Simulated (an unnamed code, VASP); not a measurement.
# ZrO2 (Cubic zirconia) in two plane-wave programs

Wanted: the spread between two codes on one cell, functional and k mesh. Of the first pair: The cell is taken from a series of runs on this material, whose earlier steps may have relaxed, scaled, displaced or heated it; both programs get it as it stands.

Calculated with the unnamed code; plane waves, with VASP 6.6.1 beside it; PBE.

## 1. The structure

Symmetry: Fm-3m, No. 225, cubic system. The conventional cell has a = 5.116 Å, b = 5.116 Å, c = 5.116 Å, α = 90.00°, β = 90.00°, γ = 90.00°. Nearest to Zr lie 8 O at 2.22 Å. Nearest to O lie 4 Zr at 2.22 Å. Farther neighbours and most contacts between anions are not listed.

## 2. VASP: relaxation of cell and atoms, PBE, pair 1

The relaxed volume is the usual yardstick between codes: in a stiff, nearly cubic crystal its relative difference is about their pressure difference at one cell divided by the bulk modulus.

Lines of VASP's logs that name or quote its potential files are left out.

The input, INCAR:

```
SYSTEM = ZrO2
PREC = Accurate
ENCUT = 600
EDIFF = 1E-07
NELM = 120
ISMEAR = 0
SIGMA = 0.01
LREAL = .FALSE.
ALGO = Normal
GGA = PE
NBANDS = 18
LASPH = .TRUE.
LORBIT = 11
LWAVE = .FALSE.
LCHARG = .FALSE.
ISIF = 3
IBRION = 2
NSW = 80
EDIFFG = -0.005
GGA_COMPAT = .FALSE.
NELMIN = 4
EFERMI = MIDGAP
KPAR = 2
```

The input, POSCAR:

```
ZrO2
1.0
   -2.5579040000      0.0000000000      2.5579040000
    0.0000000000      2.5579040000      2.5579040000
   -2.5579040000      2.5579040000      0.0000000000
Zr O
1 2
Direct
    0.0000000000      0.0000000000      0.0000000000
    0.7500000000      0.7500000000      0.7500000000
    0.2500000000      0.2500000000      0.2500000000
```

The input, KPOINTS:

```
Automatic mesh
0
Gamma
8 8 8
0 0 0
```

Potentials, in the order of the species: Zr_sv and O (PBE family, release 64).

Run with:

```bash
mpirun -np 2 vasp_std
```

Numbers of over 12 decimals in the logs are rounded to 6 here.

The program printed:

```text
[banner, memory and clock lines left out]
running    2 mpi-ranks, on    1 nodes
 distrk:  each k-point on    1 cores,    2 groups
 distr:  one band on    1 cores,    1 groups

 POSCAR found type information on POSCAR ZrO
 POSCAR found :  2 types and       3 ions
 LDA part: xc-table for (Slater+PW92), standard interpolation
 POSCAR, INCAR and KPOINTS ok, starting setup
 FFT: planning ... GRIDC
 FFT: planning ... GRID_SOFT
 FFT: planning ... GRID
 WAVECAR not read
 entering main loop
       N       E                     dE             d eps       ncg     rms          rms(c)
DAV:   1     0.196841099008E+03    0.19684E+03   -0.15595E+04  1044   0.153E+03
DAV:   2    -0.254022672578E+02   -0.22224E+03   -0.21673E+03  1324   0.376E+02
DAV:   3    -0.346839322693E+02   -0.92817E+01   -0.92412E+01  1398   0.730E+01
DAV:   4    -0.349476207827E+02   -0.26369E+00   -0.26351E+00  1480   0.954E+00
DAV:   5    -0.349512179328E+02   -0.35972E-02   -0.35971E-02  1356   0.104E+00    0.235E+01
DAV:   6    -0.286506608891E+02    0.63006E+01   -0.25983E+01  1092   0.417E+01    0.823E+00
DAV:   7    -0.286048025236E+02    0.45858E-01   -0.13603E+00  1414   0.843E+00    0.640E+00
DAV:   8    -0.285739618573E+02    0.30841E-01   -0.21228E-01  1104   0.451E+00    0.668E-01
DAV:   9    -0.285718984258E+02    0.20634E-02   -0.20583E-02  1300   0.105E+00    0.407E-01
DAV:  10    -0.285733768181E+02   -0.14784E-02   -0.48373E-03  1106   0.709E-01    0.199E-01
DAV:  11    -0.285734368223E+02   -0.60004E-04   -0.17620E-03  1090   0.386E-01    0.196E-01
DAV:  12    -0.285733203380E+02    0.11648E-03   -0.37264E-04  1144   0.176E-01    0.122E-02
DAV:  13    -0.285733218385E+02   -0.15005E-05   -0.12523E-05  1268   0.304E-02    0.109E-02
DAV:  14    -0.285733218469E+02   -0.83678E-08   -0.29612E-06  1186   0.130E-02    0.335E-03
DAV:  15    -0.285733218329E+02    0.13963E-07   -0.15637E-07   922   0.332E-03
   1 F= -.28573322E+02 E0= -.28573322E+02  d E =-.285733E+02
 curvature:   0.00 expect dE= 0.000E+00 dE for cont linesearch  0.000E+00
 trial: gam= 0.00000 g(F)=  0.109E-50 g(S)=  0.135E-04 ort = 0.000E+00 (trialstep = 0.100E+01)
 search vector abs. value=  0.135E-04
 bond charge predicted
       N       E                     dE             d eps       ncg     rms          rms(c)
DAV:   1    -0.285734147151E+02   -0.92868E-04   -0.30457E-03  1124   0.527E-01    0.107E-01
DAV:   2    -0.285733369105E+02    0.77805E-04   -0.26601E-04  1210   0.133E-01    0.410E-02
DAV:   3    -0.285733207930E+02    0.16118E-04   -0.56721E-05  1354   0.617E-02    0.898E-03
DAV:   4    -0.285733201958E+02    0.59721E-06   -0.87210E-06  1622   0.192E-02    0.860E-03
DAV:   5    -0.285733201626E+02    0.33197E-07   -0.48845E-07  1364   0.439E-03
   2 F= -.28573320E+02 E0= -.28573320E+02  d E =0.167028E-05
 trial-energy change:    0.000002  1 .order   -0.000000   -0.000013    0.000013
 step:   0.4015(harm=  0.5148)  dis= 0.00000  next Energy=   -28.573324 (dE=-0.258E-05)
 bond charge predicted
       N       E                     dE             d eps       ncg     rms          rms(c)
DAV:   1    -0.285733583869E+02   -0.38191E-04   -0.11199E-03  1134   0.317E-01    0.638E-02
DAV:   2    -0.285733293696E+02    0.29017E-04   -0.98807E-05  1230   0.799E-02    0.245E-02
DAV:   3    -0.285733228177E+02    0.65519E-05   -0.20353E-05  1348   0.370E-02    0.547E-03
DAV:   4    -0.285733231066E+02   -0.28893E-06   -0.31849E-06  1628   0.116E-02    0.522E-03
DAV:   5    -0.285733238127E+02   -0.70606E-06   -0.16157E-07   912   0.268E-03    0.264E-03
DAV:   6    -0.285733246839E+02   -0.87126E-06   -0.47222E-07  1430   0.335E-03    0.490E-04
DAV:   7    -0.285733246609E+02    0.23027E-07   -0.59337E-09   532   0.570E-04
   3 F= -.28573325E+02 E0= -.28573325E+02  d E =-.282798E-05
 curvature:  -0.24 expect dE=-0.139E-07 dE for cont linesearch -0.139E-07
 trial: gam=-0.06085 g(F)=  0.137E-50 g(S)=  0.571E-07 ort = 0.878E-06 (trialstep = 0.880E+00)
 search vector abs. value=  0.342E-09
 reached required accuracy - stopping structural energy minimisation
```

Hardware: 2 MPI ranks of Intel Xeon Platinum 8488C (Sapphire Rapids), shared host.

OUTCAR, selected parts (step 2):

```text
ion  position               nearest neighbor table
   1  0.000  0.000  0.000-   2 2.22   2 2.22   2 2.22   3 2.22   3 2.22   3 2.22   3 2.22   2 2.22

  LATTYP: Found a face centered cubic cell.
 ALAT       =     5.1158080000

 Subroutine GETGRP returns: Found 48 space group operations
 (whereof 48 operations were pure point group operations)

The static configuration has the point symmetry O_h .

 Found     29 irreducible k-points:

   k-points           NKPTS =     29   k-points in BZ     NKDIM =     29   number of bands    NBANDS=     18

   dimension x,y,z NGX =    30 NGY =   30 NGZ =   30
   dimension x,y,z NGXF=    60 NGYF=   60 NGZF=   60

   ENCUT  =  600.0 eV  44.10 Ry    6.64 a.u.   7.22  7.22  7.22*2*pi/ulx,y,z

   NELECT =      24.0000    total number of electrons

 k-points in reciprocal lattice and weights: Automatic mesh
   0.00000000  0.00000000  0.00000000       0.002
   0.12500000  0.00000000  0.00000000       0.016
   0.25000000  0.00000000  0.00000000       0.016
   0.37500000  0.00000000  0.00000000       0.016
   0.50000000  0.00000000  0.00000000       0.008
   0.12500000  0.12500000  0.00000000       0.012
   0.25000000  0.12500000  0.00000000       0.047
   0.37500000  0.12500000  0.00000000       0.047
   0.50000000  0.12500000  0.00000000       0.047
[...]
-0.37500000  0.50000000  0.12500000       0.023
  -0.25000000  0.50000000  0.25000000       0.012

 average (electrostatic) potential at core
       1 -76.1186       2 -66.6919       3 -66.6919

 E-fermi :   8.7028

 k-point     1 :       0.0000    0.0000    0.0000
  band No.  band energies     occupation
    ...
      8       1.9054      2.00000
      9       1.9054      2.00000
     10       6.5211      2.00000
     11       6.5211      2.00000
     12       6.5211      2.00000
     13      10.3584      0.00000
     14      10.3584      0.00000
     15      13.5126      0.00000
     16      16.2278      0.00000
     17      16.2278      0.00000
    ...

 k-point     2 :       0.1250    0.0000    0.0000
  band No.  band energies     occupation
    ...
      8       2.0527      2.00000
      9       2.3119      2.00000
     10       6.1548      2.00000
     11       6.2481      2.00000
     12       6.2481      2.00000
     13      10.6351      0.00000
     14      10.6351      0.00000
     15      13.9819      0.00000
     16      15.7286      0.00000
     17      16.0082      0.00000
    ...

 k-point     3 :       0.2500    0.0000    0.0000
  band No.  band energies     occupation
    ...
      8       2.4153      2.00000
      9       3.2743      2.00000
     10       5.4247      2.00000
     11       5.7655      2.00000
     12       5.7655      2.00000
     13      11.0332      0.00000
     14      11.0332      0.00000
     15      13.7589      0.00000
     16      15.5947      0.00000
     17      15.5947      0.00000
    ...

  Total        0.0010884      0.0010884      0.0010884     -0.0000000     -0.0000000     -0.0000000
  in kB        0.0520801      0.0520801      0.0520801     -0.0000000     -0.0000000     -0.0000000
  external PRESSURE =       0.0520801 kB  Pullay stress =       0.0000000 kB

  energy-cutoff  :      600.00
  volume of cell :       33.48
      direct lattice vectors                 reciprocal lattice vectors
    -2.558180217  0.000000000  2.558180217    -0.195451437 -0.195451437  0.195451437
     0.000000000  2.558180217  2.558180217     0.195451437  0.195451437  0.195451437
    -2.558180217  2.558180217 -0.000000000    -0.195451437  0.195451437 -0.195451437

 POSITION                                       TOTAL-FORCE (eV/Angst)
 -----------------------------------------------------------------------------------
     -0.00000      0.00000      0.00000         0.000000     -0.000000     -0.000000
     -3.83727      3.83727      3.83727         0.000000     -0.000000      0.000000
     -1.27909      1.27909      1.27909        -0.000000      0.000000     -0.000000
 -----------------------------------------------------------------------------------
    total drift:                                0.000000      0.000000      0.000000

  FREE ENERGIE OF THE ION-ELECTRON SYSTEM (eV)
  ---------------------------------------------------
  free  energy   TOTEN  =       -28.5733246609 eV

  energy  without entropy=      -28.5733246609  energy(sigma->0) =      -28.57332466

 reached required accuracy - stopping structural energy minimisation

 total charge
# of ion       s       p       d       tot
------------------------------------------
    1        2.166   6.047   1.287   9.500
    2        1.560   3.531   0.000   5.091
    3        1.560   3.531   0.000   5.091
--------------------------------------------------
tot          5.286  13.110   1.287  19.683

[... 3 further parts left out ...]
```

CONTCAR:

```
ZrO2
   1.00000000000000
    -2.5581802172817434    0.0000000000000000    2.5581802172817434
     0.0000000000000000    2.5581802172817434    2.5581802172817434
    -2.5581802172817434    2.5581802172817434   -0.0000000000000000
  Zr              O
     1     2
Direct
     0.0000000000000000    0.0000000000000000    0.0000000000000000
     0.7500000000000000    0.7500000000000000    0.7500000000000000
     0.2500000000000000    0.2500000000000000    0.2500000000000000
```

## 3. The unnamed code: relaxation of cell and atoms, PBE, pair 1

The unnamed code runs on its default PAW (the set named soft_2) files.

The same cell, functional and mesh now go to the unnamed code, which takes its cutoff from its data sets.

The input, input.yaml:

```yaml
crystal:
  lattice:
    - [-2.5579041973, 0.0, 2.5579041973]
    - [0.0, 2.5579041973, 2.5579041973]
    - [-2.5579041973, 2.5579041973, 0.0]
  atoms:
    - { symbol: Zr, position: [0.0, 0.0, 0.0] }
    - { symbol: O, position: [0.75, 0.75, 0.75] }
    - { symbol: O, position: [0.25, 0.25, 0.25] }
kpoints:
  mp_grid: { grid: [8, 8, 8] }
hamiltonian:
  xc: pbe
scf:
  occupations: { method: fixed }
output:
  forces: true
  stress: true
  eigenvalues: true
relax:
  adjacent_minimum: "off"
  f_tol: 0.001
  max_steps: 60
  cell: { stress_tol: 0.01 }
```

Run with:

```bash
dft run input.yaml --threads 2 --pin off --max-ram 5120MiB --backend cpu --events-out ev --progress --plain --runs-dir out
```

The program printed:

```text
Engine: dft, x86_64-unknown-linux-gnu
Pseudopotentials: kind: paw
Pseudopotential: Zr, paw, valence charge 12, recommended cutoff 420 eV (normal), Zr.paw
Pseudopotential: O, paw, valence charge 6, recommended cutoff 420 eV (normal), O.paw
Functional definition: PBE
  parameter kappa = 0.804
  parameter beta = 0.066725
  exchange = pbe_x(kappa = kappa, mu = beta*pi^2/3)
  correlation = pbe_c(beta = beta)
Crystal: 3 atoms, lattice volume = 33.472 Å³
Basis set: ecut = 420 eV, 645 PW (Γ), exchange–correlation on 50×50×50 points (8 copies of the dense FFT grid, shifted against one another)
Bands: 16, of which v1, the nominal top of the filled ones, is band 12 counted from 1 (11 counted from 0)
Symmetry: 48 space group operations
Space group: Fm-3m (ITA 225), of the structure as read, at distance tolerance 3.2e-5 Å
k-points: 29 of 512
Non-local potential: Zr, projectors of the file, l = 0: 3, l = 1: 2, l = 2: 2, l = 3: 2
Non-local potential: O, projectors of the file, l = 0: 2, l = 1: 2, l = 2: 1
PAW form: soft (Blöchl's): semilocal exchange-correlation on the pseudo side does not see the compensation charge
PAW one-centre angular grid: Zr, 590 points (default); XC on 64 Gauss nodes
PAW one-centre angular grid: O, 110 points (default); XC on 64 Gauss nodes
Initial density: superposition of atomic densities (neutral atoms: chi_scale 0, normalization atom), corrected by the library's trained network
Initial wavefunctions: pseudopotential atomic-orbital guess
Functional: x = pbe(κ = 0.804, μ = 0.219515), c = pbe(β = 0.066725)
SCF iter   1: F=—  HF=-5323.820874 eV  |F-HF|=—  |Δ(HF+E_count)|=         —  Δρ=2.19e-3  dr2=1.11e-3  ethr=1.77e-3  ⟨swp⟩=4.0  Hψ=2042  notcnv=0  defer=58
preconditioner: auto → none  [insulator: Δε(μ)=3.350 eV  Ē_g=17.156 eV  n_scr=14 (ndim 8)  ℏωp=30.1 eV  f_vac=0.025  ε∞_Penn≈4.1]
SCF iter   2: F=—  HF=-5323.820337 eV  |F-HF|=—  |Δ(HF+E_count)|=   5.37e-4  Δρ=1.52e-3  dr2=6.31e-4  ethr=4.63e-6  ⟨swp⟩=2.0  Hψ=1098  notcnv=0  defer=58
SCF iter   3: F=—  HF=-5323.820207 eV  |F-HF|=—  |Δ(HF+E_count)|=   1.30e-4  Δρ=5.65e-4  dr2=1.88e-5  ethr=2.63e-6  ⟨swp⟩=2.0  Hψ=694  notcnv=0  defer=58
SCF iter   4: F=—  HF=-5323.820360 eV  |F-HF|=—  |Δ(HF+E_count)|=   1.53e-4  Δρ=1.48e-4  dr2=1.34e-6  ethr=7.83e-8  ⟨swp⟩=2.0  Hψ=728  notcnv=0  defer=20
iter 5 did not close the SCF: its close was put off for the readings that it lacked (scf_convergence_deferred on its scf_iter line)
SCF iter   5: F=-5323.820366 eV  HF=-5323.820366 eV  |F-HF|=4.15e-8  |Δ(HF+E_count)|=   6.18e-6  Δρ=1.27e-5  dr2=1.21e-8  ethr=5.60e-9  ⟨swp⟩=2.0  Hψ=812  notcnv=0  defer=28
SCF iter   6: F=-5323.820366 eV  HF=-5323.820366 eV  |F-HF|=8.01e-10  |Δ(HF+E_count)|=   4.87e-8  Δρ=2.35e-6  dr2=1.30e-9  ethr=5.04e-11  ⟨swp⟩=4.5  Hψ=2219  notcnv=0
SCF 1 converged in 6 iterations: F = -5323.820366 eV  dr2 = 1.30e-9
  greatest PAW one-centre occupation: 0.995 electrons in one spin orbital (limit 2), on the Zr atom at site 0 (counted from 0), in its partial waves of l = 0
relax step   1: F+E_penalty+E_count = -5323.82036618 eV  Δ(F+E_penalty+E_count) = +0.000e0 eV  max|allowed force component| = 1.542e-18 eV/Å  Δτ_max = 0.0000 Å  P = +0.006 GPa  Ω = 33.472 Å³  (6 SCF iters, dr2 threshold 1.00e-7 eV, accepted)
Initial density: handed on by an earlier stage of this run
Initial wavefunctions: pseudopotential atomic-orbital guess (no wavefunctions were taken with the density)
iter 1 solved again at ethr=1.57e-8 eV; its pass at ethr=3.10e-3 eV (dr2=3.77e-6 eV) is discarded
SCF iter   1: F=—  HF=-5323.820256 eV  |F-HF|=—  |Δ(HF+E_count)|=         —  Δρ=4.22e-6  dr2=2.78e-9  ethr=1.57e-8  ⟨swp⟩=3.1  Hψ=3344  notcnv=0  defer=58
preconditioner: auto → none  [insulator: Δε(μ)=3.317 eV  Ē_g=17.142 eV  n_scr=14 (ndim 8)  ℏωp=30.1 eV  f_vac=0.025  ε∞_Penn≈4.1]
SCF iter   2: F=—  HF=-5323.820366 eV  |F-HF|=—  |Δ(HF+E_count)|=   1.10e-4  Δρ=6.30e-6  dr2=1.21e-8  ethr=1.16e-11  ⟨swp⟩=3.0  Hψ=1159  notcnv=0  defer=55
SCF iter   3: F=—  HF=-5323.820366 eV  |F-HF|=—  |Δ(HF+E_count)|=   2.13e-9  Δρ=3.00e-6  dr2=2.29e-9  ethr=1.16e-11  ⟨swp⟩=2.0  Hψ=657  notcnv=0  defer=55
SCF iter   4: F=—  HF=-5323.820366 eV  |F-HF|=—  |Δ(HF+E_count)|=  2.55e-11  Δρ=1.78e-6  dr2=7.10e-10  ethr=9.53e-12  ⟨swp⟩=1.2  Hψ=471  notcnv=0  defer=55
SCF iter   5: F=—  HF=-5323.820366 eV  |F-HF|=—  |Δ(HF+E_count)|=  1.25e-10  Δρ=7.76e-7  dr2=1.39e-10  ethr=2.96e-12  ⟨swp⟩=1.8  Hψ=519  notcnv=0  defer=55
SCF iter   6: F=—  HF=-5323.820366 eV  |F-HF|=—  |Δ(HF+E_count)|=  1.91e-11  Δρ=4.33e-7  dr2=4.07e-11  ethr=1.00e-12  ⟨swp⟩=1.0  Hψ=464  notcnv=0  defer=55
SCF iter   7: F=—  HF=-5323.820366 eV  |F-HF|=—  |Δ(HF+E_count)|=  9.09e-12  Δρ=2.45e-7  dr2=1.32e-11  ethr=1.00e-12  ⟨swp⟩=1.0  Hψ=464  notcnv=0  defer=55
SCF iter   8: F=-5323.820366 eV  HF=-5323.820366 eV  |F-HF|=0.00e0  |Δ(HF+E_count)|=  3.64e-12  Δρ=5.77e-8  dr2=7.07e-13  ethr=1.00e-12  ⟨swp⟩=6.8  Hψ=2468  notcnv=0
SCF 2 converged in 8 iterations: F = -5323.820366 eV  dr2 = 7.07e-13
relax step   2: F+E_penalty+E_count = -5323.82036618 eV  Δ(F+E_penalty+E_count) = -7.294e-10 eV  max|allowed force component| = 3.084e-18 eV/Å  Δτ_max = 0.0000 Å  P = +0.006 GPa  Ω = 33.472 Å³  stress off target by 6.34e-3 GPa  SCF on the basis re-selected at this cell (its energy is not comparable with the rows above)  (8 SCF iters)
basis re-selected at this cell: Δ(F+E_penalty+E_count) = -7.294e-10 eV, ΔP = +0.000 GPa vs the last step (what re-selecting the basis moved, of the pressure what is left beyond the Pulay correction that the steps carried, after the strain that the cell walked since its last selection, with what the two solves' SCF thresholds leave and, on support functions, any second-order correction that the steps lacked; it is no  [...]
SCF converged after 8 iterations
Free energy (F): -5323.820366 eV
Harris-Foulkes:  -5323.820366 eV  (|F-HF|=0.00e0)
Internal energy: -5323.820366 eV  (E = F + TS)
E sigma→0 (E₀):  -5323.820366 eV
Fermi energy:    11.906990 eV
--- Per-component energies (eV) ---
  E_band       = -66.647852
  E_kinetic    = 686.591904
  E_local      = -1151.663790  (includes V_loc(G=0)·N_el)
  E_nonlocal   = 171.103129
  E_hartree    = 379.849122
  E_xc         = -311.769311
  E_vxc        = -382.580011  (∫ρ·V_xc dr)
  E_paw        = -3268.712492  (= ΣΔE_a)
  E_vpaw       = -149.802307  (= ΣTr[D̂ρ^β])
  E_aug_tail   = 0.004986  (compensation charges beyond the density's cutoff)
  E_ewald      = -1829.223915
  E_smearing   = -0.000000  (= −TS)
  E_closure    = -0.000000  (closes the sum)
  Σ components = -5323.820366   (vs F -5323.820366, Δ=0.00e0)
--- Forces (eV/Å), atoms counted from 1 ---
  atom   1  Zr    -0.00000000    -0.00000000    -0.00000000
  atom   2  O     -0.00000000     0.00000000    -0.00000000
  atom   3  O     -0.00000000     0.00000000    -0.00000000
  max |Σ_I F_I| component: 9.25e-18 eV/Å
--- Stress (GPa, compression-positive) ---
        0.006336       0.000000      -0.000000
        0.000000       0.006336       0.000000
        0.000000       0.000000       0.006336
  P = ⅓ Tr σ = 0.0063 GPa (0.063 kbar)
--- Band table (eV; the first three rows and the last of 29) ---
  k-point 0: bands = [... 8 lower, 6.7632, 11.3793, 11.3793, 11.3793, 15.2242, 15.2242, 18.3742, 21.0881]
  k-point 1: bands = [... 8 lower, 7.1697, 11.0131, 11.1069, 11.1069, 15.4997, 15.4997, 18.8437, 20.5888]
  k-point 2: bands = [... 8 lower, 8.1327, 10.2836, 10.6253, 10.6253, 15.8961, 15.8961, 18.6220, 20.4559]
  k-point 28: bands = [... 8 lower, 9.5560, 9.5560, 10.5484, 11.7098, 16.2834, 16.4118, 18.0640, 18.0640]
--- Relaxed structure (1 steps of the walk, 1 accepted, 1 SCFs on fresh bases) ---
  F+E_penalty+E_count = -5323.82036618 eV   max|allowed force component| = 3.084e-18 eV/Å   (the final SCF, on the basis selected at the relaxed cell)
  cell:  # Å, volume = 33.4721 Å³
    - [-2.5579041973, 0.0, 2.5579041973]
    - [0.0, 2.5579041973, 2.5579041973]
    - [-2.5579041973, 2.5579041973, 0.0]
  atoms:
    - { symbol: Zr, position: [0.0, 0.0, 0.0] }
    - { symbol: O, position: [0.750000, 0.750000, 0.750000] }
    - { symbol: O, position: [0.25, 0.25, 0.25] }
```

It took 1.1 s on 2 threads of Intel Xeon Platinum 8375C at 2.90GHz (Ice Lake), shared host; peak memory 0.51 GiB.

## 4. Comparison

Known differences besides the potentials themselves: fixed occupations in the unnamed code, narrow Gaussian smearing in VASP; the cutoff is 420 eV in the unnamed code and 600 eV in VASP; the unnamed code adds a Pulay correction to the stress that steers its cell, VASP none. Total energies have different zeros and are not compared.

The two programs side by side:

| quantity | unnamed code | VASP | difference |
| --- | --- | --- | --- |
| volume (Å³) | 33.47 | 33.48 | -0.03 % |
| edge a after relaxation, in the typed setting (Å) | 3.617 | 3.618 | -0.01 % |

(Part 1 of 2 ends here.)

[Lines on the potential files, build, host, timing and source positions are cut from VASP's logs without a mark.]

[Logs are printed without paths, hosts, clocks, repeated set-up lines and the standing remarks that a program may print on its own settings, such as how far it seeks lower states.]

[Hosts, paths, dates, database ids (printed as entryN), source tags and the programs' standing remarks are cut or masked in the printed files.]

[VASP runs that did not converge can be left out without a line of their own.]
